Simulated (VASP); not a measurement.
# SrPt5 (P6/mmm) in VASP: a series of runs, part 2 of 2

VASP 6.6.1. Earlier steps stand in the parts before.

**3. Single point, PBEsol (19.42 Å³/atom)**

This run uses another cell than the first one, of 19.42 Å³/atom.

Input file INCAR:

```
ALGO = Fast
EDIFF = 1E-6
ENCUT = 520
GGA = PS
ISIF = 2
ISMEAR = 0
LASPH = True
LCHARG = True
LELF = True
LREAL = False
LVHAR = True
LWAVE = False
NBANDS = 39
NELM = 80
PREC = Accurate
SIGMA = 0.1
```

Input file KPOINTS:

```
k-points
0
Gamma
  12 12 8
```

Input file POSCAR:

```
SrPt5
1.0
    5.5340293950      0.0000000000      0.0000000000
   -2.7670146975      4.7926100414      0.0000000000
    0.0000000000      0.0000000000      4.3922437151
Sr Pt
1 5
Direct
    0.0000000000      0.0000000000      0.0000000000
    0.5000000000      0.0000000000      0.5000000000
    0.5000000000      0.5000000000      0.5000000000
    0.0000000000      0.5000000000      0.5000000000
    0.3333333333      0.6666666667      0.0000000000
    0.6666666667      0.3333333333      0.0000000000
```

Potentials or basis: VASP PAW PBE potentials, release 64 (Sr_sv, Pt).

On the command line:

```
$ cat potpaw_PBE.64/Sr_sv/POTCAR potpaw_PBE.64/Pt/POTCAR > POTCAR
$ mpirun -np 1 vasp_std > vasp.out
```

OUTCAR:

```text
EDIFF = 1E-6
   ENCUT = 520
   GGA = PS
   ISIF = 2
   ISMEAR = 0
   LASPH = True
   LREAL = False
   NELM = 80
   PREC = Accurate

 ion  position               nearest neighbor table
   1  0.000  0.000  0.000-   5 3.20   6 3.20   6 3.20   5 3.20   6 3.20   5 3.20   2 3.53   2 3.53
                             2 3.53   2 3.53   4 3.53   4 3.53   4 3.53   3 3.53   3 3.53   4 3.53
   2  0.500  0.000  0.500-   5 2.72   6 2.72   5 2.72   6 2.72   3 2.77   4 2.77   3 2.77   4 2.77
                             1 3.53   1 3.53   1 3.53   1 3.53
   3  0.500  0.500  0.500-   5 2.72   6 2.72   5 2.72   6 2.72   4 2.77   4 2.77   2 2.77   2 2.77
                             1 3.53   1 3.53   1 3.53   1 3.53
   4  0.000  0.500  0.500-   5 2.72   6 2.72   5 2.72   6 2.72   3 2.77   3 2.77   2 2.77   2 2.77
                             1 3.53   1 3.53   1 3.53   1 3.53
   5  0.333  0.667  0.000-   4 2.72   4 2.72   2 2.72   2 2.72   3 2.72   3 2.72   1 3.20   6 3.20
                             6 3.20   1 3.20   1 3.20   6 3.20
   6  0.667  0.333  0.000-   4 2.72   4 2.72   2 2.72   2 2.72   3 2.72   3 2.72   5 3.20   1 3.20
                             5 3.20   1 3.20   1 3.20   5 3.20

  LATTYP: Found a hexagonal cell.
 ALAT       =     5.5340293950
 C/A-ratio  =     0.7936791444

  Lattice vectors:

 A1 = (   5.5340293950,   0.0000000000,   0.0000000000)
 A2 = (  -2.7670146975,   4.7926100414,   0.0000000000)
 A3 = (   0.0000000000,   0.0000000000,   4.3922437151)

Analysis of symmetry for initial positions (statically):
=====================================================================
 Subroutine PRICEL returns:
 Original cell was already a primitive cell.

 Routine SETGRP: Setting up the symmetry group for a
 hexagonal supercell.

 Subroutine GETGRP returns: Found 24 space group operations
 (whereof 24 operations were pure point group operations)
 out of a pool of 24 trial point group operations.

The static configuration has the point symmetry D_6h.
[... 143 lines left out ...]
  Fermi-wavevector in a.u.,A,eV,Ry     =   1.312276  2.479842 23.430169  1.722069
  Thomas-Fermi vector in A             =   2.442680
   LORBIT       =      0    0 simple, 1 ext, 2 COOP (PROOUT), +10 PAW based schemes
   GGA     = PS    functional components
   LHFCALC =     F    Hartree Fock is set to
   AEXX    =    0.0000 exact exchange contribution
   IVDW    =     0    specifies the selected vdW correction
   LEPSILON=     F    determine dielectric tensor
   LRPA    =     F    only Hartree local field effects (RPA)
 non-spin polarized calculation
 RMM-DIIS sequential band-by-band and
 Gauss-broadening in eV      SIGMA  =   0.10
  energy-cutoff  :      520.00
  volume of cell :      116.49
 maximum number of plane-waves:      3172
 NGX is ok and might be reduce to    42
   NGX = 21   NGY = 21   NGZ = 17

 number of electron      60.0000001 magnetization

 Free energy of the ion-electron system (eV)
  ---------------------------------------------------
  ext. energy  EPLUGINS =         0.00000000
  ---------------------------------------------------
  free energy    TOTEN  =       -39.47477480 eV

  energy without entropy =      -39.44801843  energy(sigma->0) =      -39.46139661

 E-fermi :   7.1410     XC(G=0): -11.8674

 val. band max:        7.1403045690   @ k =   0.3333   0.0000   0.2500
 cond. band min:       7.1556934008   @ k =   0.4167  -0.0000   0.2500
 fundamental gap:      0.0153888318
 Fermi energy:         7.1410111569

 k-point     1 :       0.0000    0.0000    0.0000
  band No.  band energies     occupation
      1     -27.0011      2.00000
      2      -9.1051      2.00000
      3      -9.1051      2.00000
      4      -9.0853      2.00000
      5      -1.5669      2.00000
      6       1.0688      2.00000
[... 997 lines left out ...]
     38      13.1763      0.00000
     39      13.4953      0.00000

 [... further k-points ...]

------------------------ aborting loop because EDIFF is reached ----------------------------------------

  FORCE on cell =-STRESS in cart. coord.  units (eV):
  Direction    XX          YY          ZZ          XY          YZ          ZX
  --------------------------------------------------------------------------------------
  -------------------------------------------------------------------------------------
  Total       -6.5834751     -6.5834751     -6.7198217      0.0000000      0.0000000      0.0000000
  in kB      -90.5452755    -90.5452755    -92.4205068      0.0000000      0.0000000      0.0000000
  external PRESSURE =     -91.1703526 kB  Pullay stress =       0.0000000 kB

 VOLUME and BASIS-vectors are now :
 -----------------------------------------------------------------------------
  energy-cutoff  :      520.00
  volume of cell :      116.49
      direct lattice vectors                 reciprocal lattice vectors
     5.534029395  0.000000000  0.000000000     0.180700161  0.104327286  0.000000000
    -2.767014698  4.792610041  0.000000000     0.000000000  0.208654573  0.000000000
     0.000000000  0.000000000  4.392243715     0.000000000  0.000000000  0.227674069

 POSITION                                       TOTAL-FORCE (eV/Angst)
 -----------------------------------------------------------------------------------
      0.00000      0.00000      0.00000         0.000000      0.000000      0.000000
      2.76701      0.00000      2.19612         0.000000      0.000000      0.000000
      1.38351      2.39631      2.19612         0.000000      0.000000      0.000000
     -1.38351      2.39631      2.19612         0.000000      0.000000      0.000000
     -0.00000      3.19507      0.00000        -0.000000      0.000000     -0.000000
      2.76701      1.59754      0.00000        -0.000000     -0.000000      0.000000
 -----------------------------------------------------------------------------------
    total drift:                               -0.000000     -0.000000      0.000000

  FREE ENERGIE OF THE ION-ELECTRON SYSTEM (eV)
  ---------------------------------------------------
  free  energy   TOTEN  =       -39.4747747950 eV

  energy  without entropy=      -39.4480184332  energy(sigma->0) =      -39.46139661
```

OSZICAR:

```text
N       E                     dE             d eps       ncg     rms          rms(c)
DAV:   1     0.356954156214E+03    0.35695E+03   -0.30350E+04  7410   0.148E+03
DAV:   2    -0.263603415852E+02   -0.38331E+03   -0.36268E+03  8136   0.315E+02
DAV:   3    -0.423496438493E+02   -0.15989E+02   -0.15556E+02 10063   0.564E+01
DAV:   4    -0.427460425363E+02   -0.39640E+00   -0.39537E+00 10393   0.780E+00
DAV:   5    -0.427516682157E+02   -0.56257E-02   -0.56247E-02  9525   0.889E-01    0.346E+01
RMM:   6    -0.396765582643E+02    0.30751E+01   -0.99031E+00  7863   0.146E+01    0.143E+01
RMM:   7    -0.396722577120E+02    0.43006E-02   -0.16376E+00  7945   0.527E+00    0.664E+00
RMM:   8    -0.394994951873E+02    0.17276E+00   -0.63704E-01  8003   0.350E+00    0.329E+00
RMM:   9    -0.394730653582E+02    0.26430E-01   -0.78302E-02  8532   0.120E+00    0.461E-01
RMM:  10    -0.394743418367E+02   -0.12765E-02   -0.19016E-02 10070   0.436E-01    0.158E-01
RMM:  11    -0.394746393975E+02   -0.29756E-03   -0.29768E-03 11177   0.182E-01    0.979E-02
RMM:  12    -0.394747448723E+02   -0.10547E-03   -0.84046E-04 11481   0.952E-02    0.407E-02
RMM:  13    -0.394747607703E+02   -0.15898E-04   -0.24445E-04 11817   0.496E-02    0.101E-02
RMM:  14    -0.394747705014E+02   -0.97311E-05   -0.94762E-05 12252   0.251E-02    0.417E-03
RMM:  15    -0.394747736540E+02   -0.31526E-05   -0.30204E-05  9296   0.138E-02    0.321E-03
RMM:  16    -0.394747745324E+02   -0.87846E-06   -0.11373E-05  8198   0.859E-03    0.893E-04
RMM:  17    -0.394747747950E+02   -0.26257E-06   -0.33562E-06  6982   0.573E-03
   1 F= -.39474775E+02 E0= -.39461397E+02  d E =-.267564E-01
```

It took 4 min on 1 thread of Intel Xeon 6975P-C (Granite Rapids), shared host; peak memory 0.49 GiB.

What came out:

| Item | Value |
| --- | --- |
| Free energy | -39.4748 eV |
| Pressure | -9.1 GPa |
| Band gap on the k mesh | zero (bands 30 and 31 overlap by 1.15 eV) |

Stress tensor (GPa, compression positive):
```
-9.05  0.00  0.00
 0.00 -9.05  0.00
 0.00  0.00 -9.24
```

Caveat: the cell stands under tension; the PAW data sets were made with another functional, which shifts forces and pressure a little; spin-orbit coupling is left out, which moves the levels of the heavy elements.
